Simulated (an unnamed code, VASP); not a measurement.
## Cross-check of InSe between VASP and the unnamed code

One calculation is typed for both programs; each brings its own data sets and cutoff. How far apart do they land?

Main program and level: unnamed code; plane waves, with VASP 6.6.1 beside it; single point at PBEsol.

## 1. The structure

It takes space group R3m (No. 160, trigonal). Conventional cell: a = 4.000 Å, b = 4.000 Å, c = 24.950 Å, α = 90.00°, β = 90.00°, γ = 120.00°. In has 3 Se at 2.64 Å and 1 In at 2.80 Å nearest. Nearest to Se lie 3 In at 2.64 Å. Nearest to Se lie 3 In at 2.64 Å. Farther neighbours and most contacts between anions are not listed.

## 2. VASP: single point, PBEsol

With cell and atoms fixed, the geometry can't cause a difference; cores, projectors, grids and the points listed under the comparison can.

Lines of VASP's logs that name or quote its potential files are left out.

The input, INCAR:

```
SYSTEM = InSe
PREC = Accurate
ENCUT = 400
EDIFF = 1E-05
NELM = 100
ISMEAR = 0
SIGMA = 0.05
LREAL = .FALSE.
ALGO = Normal
GGA = PS
NBANDS = 25
LORBIT = 11
LWAVE = .FALSE.
LCHARG = .FALSE.
KPAR = 8
```

The input, POSCAR:

```
InSe
1.0
    2.0000000000      1.1547005384      8.3166666667
   -2.0000000000      1.1547005384      8.3166666667
    0.0000000000     -2.3094010768      8.3166666667
In Se
2 2
Direct
    0.8878000000      0.8878000000      0.8878000000
    0.0000000000      0.0000000000      0.0000000000
    0.1700000000      0.1700000000      0.1700000000
    0.3845000000      0.3845000000      0.3845000000
```

The input, KPOINTS:

```
Automatic mesh
0
Gamma
6 6 6
0 0 0
```

The projector-augmented-wave data sets are In_d and Se (PBE family, release 64).

Run with:

```sh
mpirun -np 8 vasp_std
```

Numbers of over 12 decimals in the logs are rounded to 6 here.

Log:

```text
[banner, memory and clock lines left out]
running    8 mpi-ranks, on    1 nodes
 distrk:  each k-point on    1 cores,    8 groups
 distr:  one band on    1 cores,    1 groups

 POSCAR found type information on POSCAR InSe
 POSCAR found :  2 types and       4 ions
|                                                                             |
|           W    W    AA    RRRRR   N    N  II  N    N   GGGG   !!!           |
|           W    W   A  A   R    R  NN   N  II  NN   N  G    G  !!!           |
|           W    W  A    A  R    R  N N  N  II  N N  N  G       !!!           |
|           W WW W  AAAAAA  RRRRR   N  N N  II  N  N N  G  GGG   !            |
|           WW  WW  A    A  R   R   N   NN  II  N   NN  G    G                |
|           W    W  A    A  R    R  N    N  II  N    N   GGGG   !!!           |
|                                                                             |
|     For optimal performance we recommend to set                             |
|       NCORE = 2 up to number-of-cores-per-socket                            |
|     NCORE specifies how many cores store one orbital (NPAR=cpu/NCORE).      |
|     This setting can greatly improve the performance of VASP for DFT.       |
|     The default, NCORE=1 might be grossly inefficient on modern             |
|     multi-core architectures or massively parallel machines. Do your        |
|     Unfortunately you need to use the default for GW and RPA                |
|     calculations (for HF NCORE is supported but not extensively tested      |
|     yet).                                                                   |
|                                                                             |

|                                                                             |
|               ----> ADVICE to this user running VASP <----                  |
|                                                                             |
|     You enforced a specific xc type in the INCAR file but a different       |
|     [... a line on the potential file left out ...]
|     I HOPE YOU KNOW WHAT YOU ARE DOING!                                     |
|                                                                             |

 LDA part: xc-table for (Slater+PW92), standard interpolation
 POSCAR, INCAR and KPOINTS ok, starting setup
 FFT: planning ... GRIDC
 FFT: planning ... GRID_SOFT
 FFT: planning ... GRID
 WAVECAR not read
 entering main loop
       N       E                     dE             d eps       ncg     rms          rms(c)
DAV:   1     0.306189893595E+03    0.30619E+03   -0.15157E+04  1600   0.140E+03
DAV:   2     0.174192801255E+02   -0.28877E+03   -0.28274E+03  1667   0.362E+02
DAV:   3    -0.147921406491E+02   -0.32211E+02   -0.31740E+02  2030   0.139E+02
DAV:   4    -0.159930405996E+02   -0.12009E+01   -0.11987E+01  1847   0.294E+01
DAV:   5    -0.160490094255E+02   -0.55969E-01   -0.55962E-01  2604   0.567E+00    0.655E+00
DAV:   6    -0.156177863893E+02    0.43122E+00   -0.93409E-01  2168   0.167E+01    0.395E+00
DAV:   7    -0.155869029129E+02    0.30883E-01   -0.34441E-01  2278   0.471E+00    0.112E+00
DAV:   8    -0.155832754378E+02    0.36275E-02   -0.30851E-02  2418   0.203E+00    0.569E-01
DAV:   9    -0.155833150473E+02   -0.39609E-04   -0.47635E-03  1904   0.505E-01    0.142E-01
DAV:  10    -0.155833304863E+02   -0.15439E-04   -0.31288E-04  2198   0.140E-01    0.698E-02
DAV:  11    -0.155833878519E+02   -0.57366E-04   -0.12203E-04  1844   0.110E-01    0.208E-02
DAV:  12    -0.155833828460E+02    0.50059E-05   -0.12383E-05  1108   0.523E-02
   1 F= -.15583383E+02 E0= -.15583383E+02  d E =-.109034E-06
```

Parts of OUTCAR (step 2):

```text
ion  position               nearest neighbor table
   1  0.888  0.888  0.888-   3 2.64   3 2.64   3 2.64   2 2.80
   2  0.000  0.000  0.000-   4 2.64   4 2.64   4 2.64   1 2.80
   3  0.170  0.170  0.170-   1 2.64   1 2.64   1 2.64
   4  0.385  0.385  0.385-   2 2.64   2 2.64   2 2.64

  LATTYP: Found a trigonal (rhomboedric) cell.
 ALAT       =     8.6313543421
 COS(alpha) =     0.8926178500

 Subroutine GETGRP returns: Found  6 space group operations
 (whereof  6 operations were pure point group operations)

The static configuration has the point symmetry C_3v.

 Found     32 irreducible k-points:

   k-points           NKPTS =     32   k-points in BZ     NKDIM =     32   number of bands    NBANDS=     25

   dimension x,y,z NGX =    56 NGY =   56 NGZ =   56
   dimension x,y,z NGXF=   112 NGYF=  112 NGZF=  112

   ENCUT  =  400.0 eV  29.40 Ry    5.42 a.u.  14.08 14.08 14.08*2*pi/ulx,y,z

   NELECT =      38.0000    total number of electrons

 k-points in reciprocal lattice and weights: Automatic mesh
   0.00000000  0.00000000  0.00000000       0.005
   0.16666667  0.00000000 -0.00000000       0.028
   0.33333333  0.00000000  0.00000000       0.028
   0.50000000  0.00000000  0.00000000       0.014
   0.16666667  0.16666667 -0.00000000       0.028
   0.33333333  0.16666667  0.00000000       0.056
   0.50000000  0.16666667  0.00000000       0.056
  -0.33333333  0.16666667  0.00000000       0.056
  -0.16666667  0.16666667  0.00000000       0.028
[...]
-0.33333333  0.50000000  0.33333333       0.028
   0.50000000  0.50000000  0.50000000       0.005

 average (electrostatic) potential at core
       1 -96.8793       2 -96.8805       3 -53.9173       4 -53.9177

 E-fermi :   4.2961

 k-point     1 :       0.0000    0.0000    0.0000
  band No.  band energies     occupation
    ...
     15       2.5018      2.00000
     16       2.7854      2.00000
     17       2.7854      2.00000
     18       2.9183      2.00000
     19       2.9183      2.00000
     20       5.8348      0.00000
     21       6.1233      0.00000
     22       8.4485      0.00000
     23       8.4485      0.00000
     24       9.1799      0.00000
    ...

 k-point     2 :       0.1667    0.0000   -0.0000
  band No.  band energies     occupation
    ...
     15       1.3347      2.00000
     16       2.3010      2.00000
     17       2.4556      2.00000
     18       2.6394      2.00000
     19       3.0361      2.00000
     20       6.2250      0.00000
     21       6.7782      0.00000
     22       7.7708      0.00000
     23       8.5663      0.00000
     24       8.6836      0.00000
    ...

 k-point     3 :       0.3333    0.0000    0.0000
  band No.  band energies     occupation
    ...
     15       0.1886      2.00000
     16       1.9446      2.00000
     17       2.0308      2.00000
     18       2.1257      2.00000
     19       2.8850      2.00000
     20       5.5356      0.00000
     21       6.1129      0.00000
     22       7.7793      0.00000
     23       8.2945      0.00000
     24       8.8729      0.00000
    ...

  Total        0.3863789      0.3863789     -0.0593653      0.0000000      0.0000000      0.0000000
  in kB        5.3718529      5.3718529     -0.8253595      0.0000000      0.0000000      0.0000000
  external PRESSURE =       3.3061155 kB  Pullay stress =       0.0000000 kB

  energy-cutoff  :      400.00
  volume of cell :      115.24
      direct lattice vectors                 reciprocal lattice vectors
     2.000000000  1.154700538  8.316666667     0.250000000  0.144337567  0.040080160
    -2.000000000  1.154700538  8.316666667    -0.250000000  0.144337567  0.040080160
     0.000000000 -2.309401077  8.316666667     0.000000000 -0.288675135  0.040080160

 POSITION                                       TOTAL-FORCE (eV/Angst)
 -----------------------------------------------------------------------------------
      0.00000      0.00000     22.15061         0.000000      0.000000      0.173260
      0.00000      0.00000      0.00000         0.000000     -0.000000     -0.173926
      0.00000      0.00000      4.24150         0.000000      0.000000     -0.026418
      0.00000      0.00000      9.59328         0.000000      0.000000      0.027084
 -----------------------------------------------------------------------------------
    total drift:                                0.000000      0.000000      0.000084

  FREE ENERGIE OF THE ION-ELECTRON SYSTEM (eV)
  ---------------------------------------------------
  free  energy   TOTEN  =       -15.5833828460 eV

  energy  without entropy=      -15.5833827370  energy(sigma->0) =      -15.58338279

 total charge
# of ion       s       p       d       tot
------------------------------------------
    1        0.858   0.676   9.885  11.419
    2        0.858   0.675   9.885  11.418
    3        1.475   2.326   0.024   3.825
    4        1.476   2.325   0.024   3.825
--------------------------------------------------
tot          4.667   6.002  19.819  30.488

[... 3 further parts left out ...]
```

The run ends at a pressure of 0.33 GPa, with forces up to 0.17 eV/Å.

## 3. The unnamed code: single point, PBEsol

The unnamed code runs on its default PAW (the set named soft_2) files.

The same cell, functional, mesh and smearing now go to the unnamed code, which takes its cutoff from its data sets.

The input, input.yaml:

```yaml
crystal:
  lattice:
    - [2.0, 1.1547005384, 8.3166666667]
    - [-2.0, 1.1547005384, 8.3166666667]
    - [0.0, -2.3094010768, 8.3166666667]
  atoms:
    - { symbol: In, position: [0.8878, 0.8878, 0.8878] }
    - { symbol: In, position: [0.0, 0.0, 0.0] }
    - { symbol: Se, position: [0.17, 0.17, 0.17] }
    - { symbol: Se, position: [0.3845, 0.3845, 0.3845] }
hamiltonian:
  xc: pbesol
  pseudopotentials: { kind: paw }
kpoints:
  mp_grid: { grid: [6, 6, 6] }
scf:
  occupations: { method: gaussian, width: 0.05 }
  n_extra_bands: 5
output:
  forces: true
  stress: true
  eigenvalues: true
```

Run with:

```sh
dft run input.yaml --threads 2 --pin off --max-ram 4608MiB --backend cpu --events-out ev --progress --plain --runs-dir out
```

Log:

```text
basis.fft_grid_basis auto: the FFT boxes are laid along the combinations [[1, 0, -1], [0, 1, -1], [0, 0, 1]] of the cell's own vectors, 4.000, 4.000 and 8.631 Å long. The dense box has 27×27×60 points. Along the cell's own vectors, as sized, it would have 60×60×60, 4.94 times as many. Of the 6 symmetry operations that the crystal satisfies within crystal.symmetry.tolerance (time reversal apart; of a slab, those that  [...]
scf.n_extra_bands = 5 over 29 filled bands (N_el = 58.0): the run solves 34 bands
Engine: dft, aarch64-unknown-linux-gnu
Pseudopotentials: kind: paw
Pseudopotential: In, paw, valence charge 13, recommended cutoff 420 eV (normal), In.paw
Pseudopotential: Se, paw, valence charge 16, recommended cutoff 420 eV (normal), Se.paw
Functional definition: PBEsol
  exchange = pbesol_x
  correlation = pbesol_c
Crystal: 4 atoms, lattice volume = 115.239 Å³
Basis set: ecut = 420 eV, 2283 PW (Γ), FFT grids on a1−a3, a2−a3, a3, exchange–correlation on 54×54×120 points (8 copies of the dense FFT grid, shifted against one another)
Bands: 34, of which v1, the nominal top of the filled ones, is band 29 counted from 1 (28 counted from 0)
Symmetry: 6 space group operations
Space group: R3m (ITA 160), of the structure as read, at distance tolerance 4.9e-5 Å
k-points: 32 of 216 (time reversal used)
Non-local potential: In, projectors of the file, l = 0: 2, l = 1: 2, l = 2: 2, l = 3: 2
Non-local potential: Se, projectors of the file, l = 0: 2, l = 1: 2, l = 2: 3, l = 3: 1
PAW form: soft (Blöchl's): semilocal exchange-correlation on the pseudo side does not see the compensation charge
PAW frozen core: In, regenerated for the run's functional, and the local potential with it (the file was generated under x = pbe(κ = 0.804, μ = 0.219515), c = pbe(β = 0.066725))
PAW frozen core: Se, regenerated for the run's functional, and the local potential with it (the file was generated under x = pbe(κ = 0.804, μ = 0.219515), c = pbe(β = 0.066725))
PAW one-centre angular grid: In, 590 points (default); XC on 64 Gauss nodes
PAW one-centre angular grid: Se, 590 points (default); XC on 64 Gauss nodes
Initial density: superposition of atomic densities (neutral atoms: chi_scale 0, normalization atom), corrected by the library's trained network
Initial wavefunctions: pseudopotential atomic-orbital guess
Functional: x = pbesol(κ = 0.804, μ = 0.123457), c = pbesol(β = 0.046)
SCF iter   1: F=—  HF=-21901.160710 eV  |F-HF|=—  |Δ(HF+E_count)|=         —  Δρ=4.20e-3  dr2=4.32e-2  ethr=1.77e-3  ⟨swp⟩=6.4  Hψ=4642  notcnv=0
preconditioner: auto → Resta (q_TF=auto, 2.433 Å⁻¹)  ε∞=3.5  [insulator: Δε(μ)=0.283 eV  Ē_g=13.430 eV  σ=0.050 eV  W_gap=1.00  n_scr=30 (ndim 8)  ℏωp=21.3 eV  f_vac=0.077  D(μ)=0.00/eV (n_scr^D=0)  ε∞_Penn≈3.5]
SCF iter   2: F=—  HF=-21901.150211 eV  |F-HF|=—  |Δ(HF+E_count)|=   1.05e-2  Δρ=1.47e-3  dr2=2.67e-3  ethr=7.45e-5  ⟨swp⟩=2.3  Hψ=1563  notcnv=0  defer=31
SCF iter   3: F=—  HF=-21901.149867 eV  |F-HF|=—  |Δ(HF+E_count)|=   3.44e-4  Δρ=6.14e-4  dr2=5.40e-4  ethr=4.61e-6  ⟨swp⟩=2.0  Hψ=1494  notcnv=0  defer=31
SCF iter   4: F=—  HF=-21901.149934 eV  |F-HF|=—  |Δ(HF+E_count)|=   6.72e-5  Δρ=1.85e-4  dr2=5.06e-5  ethr=9.30e-7  ⟨swp⟩=2.0  Hψ=1290  notcnv=0  defer=31
SCF iter   5: F=—  HF=-21901.149962 eV  |F-HF|=—  |Δ(HF+E_count)|=   2.80e-5  Δρ=4.23e-5  dr2=2.42e-6  ethr=8.72e-8  ⟨swp⟩=2.0  Hψ=1330  notcnv=0  defer=31
SCF iter   6: F=—  HF=-21901.149965 eV  |F-HF|=—  |Δ(HF+E_count)|=   2.93e-6  Δρ=9.59e-6  dr2=1.41e-7  ethr=4.17e-9  ⟨swp⟩=2.3  Hψ=1637  notcnv=0  defer=31
SCF iter   7: F=-21901.149965 eV  HF=-21901.149965 eV  |F-HF|=6.13e-9  |Δ(HF+E_count)|=   1.69e-7  Δρ=3.16e-6  dr2=1.37e-8  ethr=1.72e-10  ⟨swp⟩=8.7  Hψ=4494  notcnv=0
SCF 1 converged in 7 iterations: F = -21901.149965 eV  dr2 = 1.37e-8
  greatest PAW one-centre occupation: 1.000 electrons in one spin orbital (limit 2), on the Se atom at site 2 (counted from 0), in its partial waves of l = 2
SCF converged after 7 iterations
Free energy (F): -21901.149965 eV
Harris-Foulkes:  -21901.149965 eV  (|F-HF|=6.13e-9)
Internal energy: -21901.149965 eV  (E = F + TS)
E sigma→0 (E₀):  -21901.149965 eV
Entropy (-TS):   -0.000000 eV (-0.000 meV/atom)
Fermi energy:    7.520357 eV
--- Per-component energies (eV) ---
  E_band       = -910.479931
  E_kinetic    = 723.403835
  E_local      = -7846.282016  (includes V_loc(G=0)·N_el)
  E_nonlocal   = -448.434340
  E_hartree    = 3613.271234
  E_xc         = -633.063288
  E_vxc        = -395.216622  (∫ρ·V_xc dr)
  E_paw        = -11904.095636  (= ΣΔE_a)
  E_vpaw       = -170.495750  (= ΣTr[D̂ρ^β])
  E_aug_tail   = -0.001159  (compensation charges beyond the density's cutoff)
  E_ewald      = -5408.437302
  E_core_change = 2.488706  (= ΣΔE_core)
  E_smearing   = -0.000000  (= −TS)
  E_closure    = 0.000000  (closes the sum)
  Σ components = -21901.149965   (vs F -21901.149965, Δ=0.00e0)
--- Forces (eV/Å), atoms counted from 1 ---
  atom   1  In    -0.00000000    -0.00000000     0.15263638
  atom   2  In    -0.00000000    -0.00000000    -0.15296343
  atom   3  Se     0.00000000     0.00000000    -0.00675054
  atom   4  Se     0.00000000     0.00000000     0.00707319
  max |Σ_I F_I| component: 4.40e-6 eV/Å
--- Stress (GPa, compression-positive) ---
        0.460074       0.000000       0.000000
        0.000000       0.460074       0.000000
        0.000000      -0.000000      -0.135644
  P = ⅓ Tr σ = 0.2615 GPa (2.615 kbar)
--- Band table (eV; the first three rows and the last of 32) ---
  k-point 0: bands = [... 25 lower, 6.0104, 6.0104, 6.1436, 6.1436, 9.0701, 9.3542, 11.6786, 11.6786, ... 1 higher]
  k-point 1: bands = [... 25 lower, 5.5255, 5.6814, 5.8655, 6.2576, 9.4550, 10.0079, 10.9987, 11.7987, ... 1 higher]
  k-point 2: bands = [... 25 lower, 5.1712, 5.2522, 5.3528, 6.1047, 8.7644, 9.3417, 11.0102, 11.5251, ... 1 higher]
  k-point 31: bands = [... 25 lower, 5.9406, 6.2217, 6.2217, 7.3728, 7.6679, 9.4317, 11.5792, 11.5792, ... 1 higher]
```

Elapsed: 9.3 s, on 2 threads of Arm Neoverse N1, shared host; peak memory 0.39 GiB; 18 s of CPU time.

The run ends at a pressure of 0.26 GPa, with forces up to 0.15 eV/Å.

## 4. Side by side

Known differences besides the PAW data sets themselves: the data sets hold 58 valence electrons in the unnamed code (default PAW (the set named soft_2) files) and 38 in VASP; the cutoff is 420 eV in the unnamed code and 400 eV in VASP; the unnamed code makes its cores anew for this functional, VASP keeps those of its PBE data sets; VASP leaves aspherical gradient terms in its spheres out (LASPH is not set), the unnamed code keeps them. Total energies have different zeros and are not compared.

The two programs side by side:

```tsv
quantity	unnamed code	VASP	difference
pressure (GPa)	0.26	0.33	-0.07
gap on the k mesh (eV)	0.295	0.279	+0.016
```

Forces (eV/Å; atoms numbered as in POSCAR):

```tsv
atom	unnamed code x, y, z	VASP x, y, z
In1	0.000, 0.000, 0.153	0.000, 0.000, 0.173
In2	0.000, 0.000, -0.153	0.000, 0.000, -0.174
Se3	0.000, 0.000, -0.007	0.000, 0.000, -0.026
Se4	0.000, 0.000, 0.007	0.000, 0.000, 0.027
```

The forces differ by 12 meV/Å r.m.s., which is 16.4 % of the r.m.s. force of 0.07 eV/Å (both taken over all components). The unnamed code's pressure holds a Pulay correction of 0.03 GPa; VASP's holds none.

## 5. Outcome

```
r.m.s. force difference (single point, PBEsol) : 12 meV/Å
```

What this shows: The r.m.s. force difference is 12 meV/Å (single point, PBEsol), at about the 12 meV/Å picked in this series as the mark of a large difference. Differences of this kind measure data sets and numerical settings, not the functional's error against experiment.

[Lines on the potential files, build, host, timing and source positions are cut from VASP's logs without a mark.]

[Logs are printed without paths, hosts, clocks, repeated set-up lines and the standing remarks that a program may print on its own settings, such as how far it seeks lower states.]

[Hosts, paths, dates, database ids (printed as entryN), source tags and the programs' standing remarks are cut or masked in the printed files.]
